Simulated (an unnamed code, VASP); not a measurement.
# MgCu2: VASP beside the unnamed code

The input INCAR:

```
  PREC = Accurate
  ENCUT = 600
  EDIFF = 1E-6
  ISMEAR = 0
  SIGMA = 0.1
  LREAL = False
  LASPH = True
  NELM = 100
  ALGO = Normal
  ISIF = 3
  LWAVE = False
  LCHARG = False
  GGA = PS
  IBRION = 2
  NSW = 100
  EDIFFG = -0.002
```

The input KPOINTS:

```
regular mesh
0
Gamma
  10 10 10
```

File POSCAR:

```
MgCu2
1.0
    0.0000000000      3.5299000000      3.5299000000
    3.5299000000      0.0000000000      3.5299000000
    3.5299000000      3.5299000000      0.0000000000
Mg Cu
2 4
Direct
    0.0000000000      0.0000000000      0.0000000000
    0.2500000000      0.2500000000      0.2500000000
    0.6250000000      0.6250000000      0.6250000000
    0.1250000000      0.6250000000      0.6250000000
    0.6250000000      0.6250000000      0.1250000000
    0.6250000000      0.1250000000      0.6250000000
```

Input for the unnamed code:

```yaml
crystal:
  lattice:
    - [0.0, 3.5299, 3.5299]
    - [3.5299, 0.0, 3.5299]
    - [3.5299, 3.5299, 0.0]
  atoms:
    - { symbol: Mg, position: [0.0, 0.0, 0.0] }
    - { symbol: Mg, position: [0.25, 0.25, 0.25] }
    - { symbol: Cu, position: [0.625, 0.625, 0.625] }
    - { symbol: Cu, position: [0.125, 0.625, 0.625] }
    - { symbol: Cu, position: [0.625, 0.625, 0.125] }
    - { symbol: Cu, position: [0.625, 0.125, 0.625] }
basis:
  ecutwfc: 420
kpoints:
  mp_grid: { grid: [10, 10, 10] }
hamiltonian:
  xc: pbesol
scf:
  occupations: { method: gaussian, width: 0.1 }
  mixing: { beta: 0.2 }
  n_extra_bands: 16
output:
  forces: true
  stress: true
  eigenvalues: true
  write_density: true
  write_potential: true
  elf: true
  volumetric_format: npy
relax:
  adjacent_minimum: "off"
  f_tol: 0.002
  max_steps: 80
  cell: { stress_tol: 0.02 }
```

Alike in both runs: task relaxation of cell and atoms; functional PBEsol; k mesh 10 × 10 × 10; occupations gaussian, width 0.1 eV; no spin polarisation.

```csv
,VASP,unnamed code
version,VASP 6.6.1,unnamed code
potentials or method,"VASP PAW PBE potentials, release 64 (Mg, Cu), cutoff 600 eV","scalar-relativistic, plane waves, PAW"
valence electrons in the cell,48,96
```

```csv
,VASP,unnamed code,unnamed code less VASP
"gap on the k mesh at the Fermi level, each at its own relaxed structure (eV)",none,none,-
relaxed volume (Å³/atom),13.96,13.90,-0.063
relaxed cell length with the largest relative difference (Å),4.912,4.904,-0.0074
```

VASP's potentials were made for PBE, not for PBEsol. A gap of «none» marks a metal or a gap that the smearing closes. VASP's potentials hold 48 valence electrons a cell and the unnamed code's 96, so a difference there can come from the potentials and not from the codes.

How long it took:

- unnamed code: 117 s of wall time on 1 thread of an Arm Neoverse V1, started by `dft run input.yaml --threads 1 --pin off --max-ram 3072MiB --backend cpu --events-out ev --progress --plain --runs-dir out`.

Each run was timed once on a host shared with other jobs, which can slow it. The unnamed code's time covers its whole relaxation, of 7 steps. The unnamed code was a development build.
